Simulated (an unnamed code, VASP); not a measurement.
## Cross-check of Li2Se between VASP and the unnamed code

Aim: how closely do two programs agree when they are given the same cell, functional and k mesh?

Main program and level: unnamed code; plane waves, with VASP 6.6.1 beside it; single point at PBEsol.

## Step 1: The structure

The structure is cubic, space group Fm-3m (No. 225). The conventional cell has a = 6.005 Å, b = 6.005 Å, c = 6.005 Å, α = 90.00°, β = 90.00°, γ = 90.00°. Nearest to Se lie 8 Li at 2.60 Å. Nearest to Li lie 4 Se at 2.60 Å. Farther neighbours and most contacts between anions are not listed.

Coordinates:

```cif
data_structure
_symmetry_space_group_name_H-M 'P 1'
_symmetry_Int_Tables_number 1
_cell_length_a 4.2462
_cell_length_b 4.2462
_cell_length_c 4.2462
_cell_angle_alpha 60.000
_cell_angle_beta 60.000
_cell_angle_gamma 60.000
_cell_volume 54.14
loop_
_atom_site_label
_atom_site_type_symbol
_atom_site_fract_x
_atom_site_fract_y
_atom_site_fract_z
_atom_site_occupancy
Se1 Se 0.00000 0.00000 0.00000 1
Li2 Li 0.75000 0.75000 0.75000 1
Li3 Li 0.25000 0.25000 0.25000 1
```

## Step 2: unnamed code: single point, PBEsol

The unnamed code runs on its default PAW (the set named soft_2) files.

A single point gives forces, pressure and levels at one fixed geometry, so differences don't come from the geometry; what else differs is listed under the comparison.

input.yaml

```yaml
crystal:
  lattice:
    - [0.0, 3.0025, 3.0025]
    - [3.0025, 0.0, 3.0025]
    - [3.0025, 3.0025, 0.0]
  atoms:
    - { symbol: Se, position: [0.0, 0.0, 0.0] }
    - { symbol: Li, position: [0.75, 0.75, 0.75] }
    - { symbol: Li, position: [0.25, 0.25, 0.25] }
hamiltonian:
  xc: pbesol
  pseudopotentials: { kind: paw }
kpoints:
  mp_grid: { grid: [6, 6, 6] }
scf:
  occupations: { method: gaussian, width: 0.05 }
  n_extra_bands: 4
output:
  forces: true
  stress: true
  eigenvalues: true
```

Run with:

```console
> dft run input.yaml --threads 2 --pin off --max-ram 4608MiB --backend cpu --events-out ev --progress --plain --runs-dir out
```

Numbers of over 12 decimals in the logs are rounded to 6 here.

The program printed:

```text
scf.n_extra_bands = 4 over 11 filled bands (N_el = 22.0): the run solves 15 bands
Engine: dft, aarch64-unknown-linux-gnu
Pseudopotentials: kind: paw
Pseudopotential: Se, paw, valence charge 16, recommended cutoff 420 eV (normal), Se.paw
Pseudopotential: Li, paw, valence charge 3, recommended cutoff 420 eV (normal), Li.paw
Functional definition: PBEsol
  exchange = pbesol_x
  correlation = pbesol_c
Crystal: 3 atoms, lattice volume = 54.135 Å³
Basis set: ecut = 420 eV, 1067 PW (Γ), exchange–correlation on 60×60×60 points (8 copies of the dense FFT grid, shifted against one another)
Bands: 15, of which v1, the nominal top of the filled ones, is band 11 counted from 1 (10 counted from 0)
Symmetry: 48 space group operations
Space group: Fm-3m (ITA 225), of the structure as read, at distance tolerance 3.8e-5 Å
k-points: 16 of 216
Non-local potential: Se, projectors of the file, l = 0: 2, l = 1: 2, l = 2: 3, l = 3: 1
Non-local potential: Li, projectors of the file, l = 0: 3, l = 1: 2, l = 2: 1
PAW form: soft (Blöchl's): semilocal exchange-correlation on the pseudo side does not see the compensation charge
PAW frozen core: Se, regenerated for the run's functional, and the local potential with it (the file was generated under x = pbe(κ = 0.804, μ = 0.219515), c = pbe(β = 0.066725))
PAW one-centre angular grid: Se, 590 points (default); XC on 64 Gauss nodes
PAW one-centre angular grid: Li, 110 points (default); XC on 64 Gauss nodes
Initial density: superposition of atomic densities (neutral atoms: chi_scale 0, normalization atom), corrected by the library's trained network
Initial wavefunctions: pseudopotential atomic-orbital guess
Functional: x = pbesol(κ = 0.804, μ = 0.123457), c = pbesol(β = 0.046)
SCF iter   1: F=—  HF=-5833.971491 eV  |F-HF|=—  |Δ(HF+E_count)|=         —  Δρ=1.89e-3  dr2=1.51e-3  ethr=1.77e-3  ⟨swp⟩=4.9  Hψ=1082  notcnv=0
preconditioner: auto → none  [insulator: Δε(μ)=2.827 eV  Ē_g=10.320 eV  σ=0.050 eV  W_gap=1.00  n_scr=14 (ndim 8)  ℏωp=14.3 eV  f_vac=0.048  D(μ)=0.00/eV (n_scr^D=0)  ε∞_Penn≈2.9]
SCF iter   2: F=—  HF=-5833.969957 eV  |F-HF|=—  |Δ(HF+E_count)|=   1.53e-3  Δρ=8.08e-4  dr2=2.53e-4  ethr=6.88e-6  ⟨swp⟩=2.0  Hψ=466  notcnv=0
SCF iter   3: F=—  HF=-5833.969815 eV  |F-HF|=—  |Δ(HF+E_count)|=   1.42e-4  Δρ=1.90e-4  dr2=1.71e-5  ethr=1.15e-6  ⟨swp⟩=2.0  Hψ=336  notcnv=0
SCF iter   4: F=—  HF=-5833.969810 eV  |F-HF|=—  |Δ(HF+E_count)|=   5.27e-6  Δρ=1.56e-4  dr2=2.49e-5  ethr=7.77e-8  ⟨swp⟩=2.0  Hψ=416  notcnv=0
SCF iter   5: F=—  HF=-5833.969797 eV  |F-HF|=—  |Δ(HF+E_count)|=   1.23e-5  Δρ=1.83e-5  dr2=3.75e-7  ethr=7.77e-8  ⟨swp⟩=2.0  Hψ=416  notcnv=0
SCF iter   6: F=-5833.969797 eV  HF=-5833.969797 eV  |F-HF|=1.30e-8  |Δ(HF+E_count)|=   1.64e-7  Δρ=3.63e-6  dr2=1.25e-8  ethr=4.55e-10  ⟨swp⟩=4.8  Hψ=989  notcnv=0
SCF 1 converged in 6 iterations: F = -5833.969797 eV  dr2 = 1.25e-8
  greatest PAW one-centre occupation: 1.000 electrons in one spin orbital (limit 2), on the Se atom at site 0 (counted from 0), in its partial waves of l = 2
SCF converged after 6 iterations
Free energy (F): -5833.969797 eV
Harris-Foulkes:  -5833.969797 eV  (|F-HF|=1.30e-8)
Internal energy: -5833.969797 eV  (E = F + TS)
E sigma→0 (E₀):  -5833.969797 eV
Fermi energy:    4.744186 eV
--- Per-component energies (eV) ---
  E_band       = -590.136992
  E_kinetic    = 163.994864
  E_local      = -3022.636223  (includes V_loc(G=0)·N_el)
  E_nonlocal   = -659.709442
  E_hartree    = 1430.072726
  E_xc         = -125.702663
  E_vxc        = -127.176170  (∫ρ·V_xc dr)
  E_paw        = -1906.660999  (= ΣΔE_a)
  E_vpaw       = 195.238038  (= ΣTr[D̂ρ^β])
  E_aug_tail   = -0.000438  (compensation charges beyond the density's cutoff)
  E_ewald      = -1714.336072
  E_core_change = 1.008450  (= ΣΔE_core)
  E_smearing   = -0.000000  (= −TS)
  E_closure    = 0.000000  (closes the sum)
  Σ components = -5833.969797   (vs F -5833.969797, Δ=0.00e0)
--- Forces (eV/Å), atoms counted from 1 ---
  atom   1  Se     0.00000000    -0.00000000    -0.00000000
  atom   2  Li     0.00000000    -0.00000000     0.00000000
  atom   3  Li     0.00000000     0.00000000     0.00000000
  max |Σ_I F_I| component: 1.85e-17 eV/Å
--- Stress (GPa, compression-positive) ---
       -0.993720       0.000000       0.000000
        0.000000      -0.993720       0.000000
        0.000000       0.000000      -0.993720
  P = ⅓ Tr σ = -0.9937 GPa (-9.937 kbar)
--- Band table (eV; the first three rows and the last of 16) ---
  k-point 0: bands = [... 7 lower, -8.0902, 3.3238, 3.3238, 3.3238, 6.5588, 8.8988, 8.8988, 8.8988]
  k-point 1: bands = [... 7 lower, -8.0066, 2.2827, 3.1693, 3.1693, 7.3073, 9.2605, 9.2605, 9.5227]
  k-point 2: bands = [... 7 lower, -7.8256, 0.9273, 2.9080, 2.9080, 8.0558, 9.3933, 9.3933, 10.6620]
  k-point 15: bands = [... 7 lower, -7.6117, 1.2110, 1.6178, 1.6277, 7.4552, 10.3302, 10.7787, 12.5447]
```

Wall time 1.1 s (2 threads of Arm Neoverse N1, shared host); peak memory 0.29 GiB; 1.7 s of CPU time.

The run ends at a pressure of -0.99 GPa.

## Step 3: VASP: single point, PBEsol

The same cell, functional, mesh and smearing now go to VASP, with its own data sets and cutoff.

Lines of VASP's logs that name or quote its potential files are left out.

INCAR

```
SYSTEM = Li2Se
PREC = Accurate
ENCUT = 650
EDIFF = 1E-05
NELM = 100
ISMEAR = 0
SIGMA = 0.05
LREAL = .FALSE.
ALGO = Normal
GGA = PS
NBANDS = 12
LORBIT = 11
LWAVE = .FALSE.
LCHARG = .FALSE.
KPAR = 4
```

POSCAR

```
Li2Se
1.0
    0.0000000000      3.0025000000      3.0025000000
    3.0025000000      0.0000000000      3.0025000000
    3.0025000000      3.0025000000      0.0000000000
Se Li
1 2
Direct
    0.0000000000      0.0000000000      0.0000000000
    0.7500000000      0.7500000000      0.7500000000
    0.2500000000      0.2500000000      0.2500000000
```

KPOINTS

```
Automatic mesh
0
Gamma
6 6 6
0 0 0
```

Potentials, in the order of the species: Se and Li_sv (PBE family, release 64).

Run with:

```console
> mpirun -np 4 vasp_std
```

The program printed:

```text
[banner, memory and clock lines left out]
running    4 mpi-ranks, on    1 nodes
 distrk:  each k-point on    1 cores,    4 groups
 distr:  one band on    1 cores,    1 groups

 POSCAR found type information on POSCAR SeLi
 POSCAR found :  2 types and       3 ions
|                                                                             |
|               ----> ADVICE to this user running VASP <----                  |
|                                                                             |
|     You enforced a specific xc type in the INCAR file but a different       |
|     [... a line on the potential file left out ...]
|     I HOPE YOU KNOW WHAT YOU ARE DOING!                                     |
|                                                                             |

 LDA part: xc-table for (Slater+PW92), standard interpolation
 POSCAR, INCAR and KPOINTS ok, starting setup
 FFT: planning ... GRIDC
 FFT: planning ... GRID_SOFT
 FFT: planning ... GRID
 WAVECAR not read
 entering main loop
       N       E                     dE             d eps       ncg     rms          rms(c)
DAV:   1     0.435961495360E+02    0.43596E+02   -0.62784E+03   384   0.113E+03
DAV:   2    -0.508735931139E+01   -0.48684E+02   -0.46098E+02   476   0.203E+02
DAV:   3    -0.115844185169E+02   -0.64971E+01   -0.64629E+01   680   0.487E+01
DAV:   4    -0.117624800678E+02   -0.17806E+00   -0.17799E+00   544   0.101E+01
DAV:   5    -0.117653747937E+02   -0.28947E-02   -0.28945E-02   568   0.113E+00    0.276E+00
DAV:   6    -0.115778561119E+02    0.18752E+00   -0.24125E-01   460   0.205E+00    0.166E+00
DAV:   7    -0.115525660667E+02    0.25290E-01   -0.10936E-01   504   0.153E+00    0.692E-01
DAV:   8    -0.115560159648E+02   -0.34499E-02   -0.16529E-02   536   0.808E-01    0.248E-01
DAV:   9    -0.115558599283E+02    0.15604E-03   -0.53448E-04   512   0.148E-01    0.150E-01
DAV:  10    -0.115559959197E+02   -0.13599E-03   -0.33892E-04   436   0.108E-01    0.529E-02
DAV:  11    -0.115559979850E+02   -0.20653E-05   -0.25838E-05   484   0.384E-02
   1 F= -.11555998E+02 E0= -.11555998E+02  d E =-.375355E-14
```

Parts of OUTCAR (step 3):

```text
ion  position               nearest neighbor table
   1  0.000  0.000  0.000-   2 2.60   3 2.60   2 2.60   2 2.60   2 2.60   3 2.60   3 2.60   3 2.60

  LATTYP: Found a face centered cubic cell.
 ALAT       =     6.0050000000

 Subroutine GETGRP returns: Found 48 space group operations
 (whereof 48 operations were pure point group operations)

The static configuration has the point symmetry O_h .

 Found     16 irreducible k-points:

   k-points           NKPTS =     16   k-points in BZ     NKDIM =     16   number of bands    NBANDS=     12

   dimension x,y,z NGX =    36 NGY =   36 NGZ =   36
   dimension x,y,z NGXF=    72 NGYF=   72 NGZF=   72

   ENCUT  =  650.0 eV  47.77 Ry    6.91 a.u.   8.83  8.83  8.83*2*pi/ulx,y,z

   NELECT =      12.0000    total number of electrons

 k-points in reciprocal lattice and weights: Automatic mesh
   0.00000000  0.00000000  0.00000000       0.005
   0.16666667  0.00000000  0.00000000       0.037
   0.33333333  0.00000000  0.00000000       0.037
   0.50000000  0.00000000  0.00000000       0.019
   0.16666667  0.16666667  0.00000000       0.028
   0.33333333  0.16666667  0.00000000       0.111
   0.50000000  0.16666667  0.00000000       0.111
  -0.33333333  0.16666667  0.00000000       0.111
  -0.16666667  0.16666667  0.00000000       0.056
[...]
-0.33333333  0.33333333  0.16666667       0.111
  -0.33333333  0.50000000  0.16666667       0.056

 average (electrostatic) potential at core
       1 -55.2308       2 -62.4253       3 -62.4253

 E-fermi :   1.1717

 k-point     1 :       0.0000    0.0000    0.0000
  band No.  band energies     occupation
    ...
      2     -43.0778      2.00000
      3     -10.4883      2.00000
      4       0.9198      2.00000
      5       0.9198      2.00000
      6       0.9198      2.00000
      7       4.1611      0.00000
      8       6.4849      0.00000
      9       6.4849      0.00000
     10       6.4849      0.00000
     11      11.4566      0.00000
    ...

 k-point     2 :       0.1667    0.0000    0.0000
  band No.  band energies     occupation
    ...
      2     -43.0792      2.00000
      3     -10.4042      2.00000
      4      -0.1220      2.00000
      5       0.7651      2.00000
      6       0.7651      2.00000
      7       4.9081      0.00000
      8       6.8464      0.00000
      9       6.8465      0.00000
     10       7.1125      0.00000
     11       9.9602      0.00000
    ...

 k-point     3 :       0.3333    0.0000    0.0000
  band No.  band energies     occupation
    ...
      2     -43.0836      2.00000
      3     -10.2223      2.00000
      4      -1.4789      2.00000
      5       0.5034      2.00000
      6       0.5034      2.00000
      7       5.6561      0.00000
      8       6.9785      0.00000
      9       6.9785      0.00000
     10       8.2552      0.00000
     11      10.4327      0.00000
    ...

  Total       -0.3567116     -0.3567116     -0.3567116      0.0000000      0.0000000      0.0000000
  in kB      -10.5572004    -10.5572004    -10.5572004      0.0000000      0.0000000      0.0000000
  external PRESSURE =     -10.5572004 kB  Pullay stress =       0.0000000 kB

  energy-cutoff  :      650.00
  volume of cell :       54.14
      direct lattice vectors                 reciprocal lattice vectors
     0.000000000  3.002500000  3.002500000    -0.166527893  0.166527893  0.166527893
     3.002500000  0.000000000  3.002500000     0.166527893 -0.166527893  0.166527893
     3.002500000  3.002500000  0.000000000     0.166527893  0.166527893 -0.166527893

 POSITION                                       TOTAL-FORCE (eV/Angst)
 -----------------------------------------------------------------------------------
      0.00000      0.00000      0.00000        -0.000000     -0.000000     -0.000000
      4.50375      4.50375      4.50375         0.000000      0.000000      0.000000
      1.50125      1.50125      1.50125        -0.000000     -0.000000     -0.000000
 -----------------------------------------------------------------------------------
    total drift:                                0.000000      0.000000      0.000000

  FREE ENERGIE OF THE ION-ELECTRON SYSTEM (eV)
  ---------------------------------------------------
  free  energy   TOTEN  =       -11.5559979850 eV

  energy  without entropy=      -11.5559979850  energy(sigma->0) =      -11.55599799

 total charge
# of ion       s       p       d       tot
------------------------------------------
    1        1.422   2.488   0.004   3.915
    2        2.019   0.058   0.000   2.077
    3        2.019   0.058   0.000   2.077
--------------------------------------------------
tot          5.460   2.604   0.004   8.068

[... 3 further parts left out ...]
```

The run ends at a pressure of -1.06 GPa.

## Step 4: Differences

Known differences besides the PAW data sets themselves: the data sets hold 22 valence electrons in the unnamed code (default PAW (the set named soft_2) files) and 12 in VASP; the cutoff is 420 eV in the unnamed code and 650 eV in VASP; the unnamed code makes its cores anew for this functional, VASP keeps those of its PBE data sets; VASP leaves aspherical gradient terms in its spheres out (LASPH is not set), the unnamed code keeps them. Total energies have different zeros and are not compared.

The two programs side by side:

| quantity | unnamed code | VASP | difference |
| --- | --- | --- | --- |
| pressure (GPa) | -0.99 | -1.06 | +0.06 |
| gap on the k mesh (eV) | 2.841 | 2.832 | +0.009 |

## Step 5: What moves the difference

An all-electron run, which needs no data sets, serves as referee.

| run | difference in gap on the k mesh (eV) |
| --- | --- |
| as above | 0.0086 |
| unnamed code's all-electron LAPW method | 0.0084 |

The further unnamed-code run took 3.7 s on 2 threads of Arm Neoverse N1, shared host.

## Step 6: Outcome

```
difference in gap on the k mesh (single point, PBEsol) : 0.0086 eV
```

The difference in gap on the k mesh is 0.0086 eV (single point, PBEsol), within the 0.08 eV picked in this series as the mark of a large difference. For single point, PBEsol: no further run halves the difference in gap on the k mesh; only the unnamed code's side was varied. The all-electron run, which needs no data set, lies 0.0084 eV from VASP and 1.9e-4 eV from the unnamed code's PAW result, so it sides with the unnamed code. How closely two codes agree says nothing of how well the functional describes the real material.

[Lines on the potential files, build, host, timing and source positions are cut from VASP's logs without a mark.]

[Logs are printed without paths, hosts, clocks, repeated set-up lines and the standing remarks that a program may print on its own settings, such as how far it seeks lower states.]

[Hosts, paths, dates, database ids (printed as entryN), source tags and the programs' standing remarks are cut or masked in the printed files.]
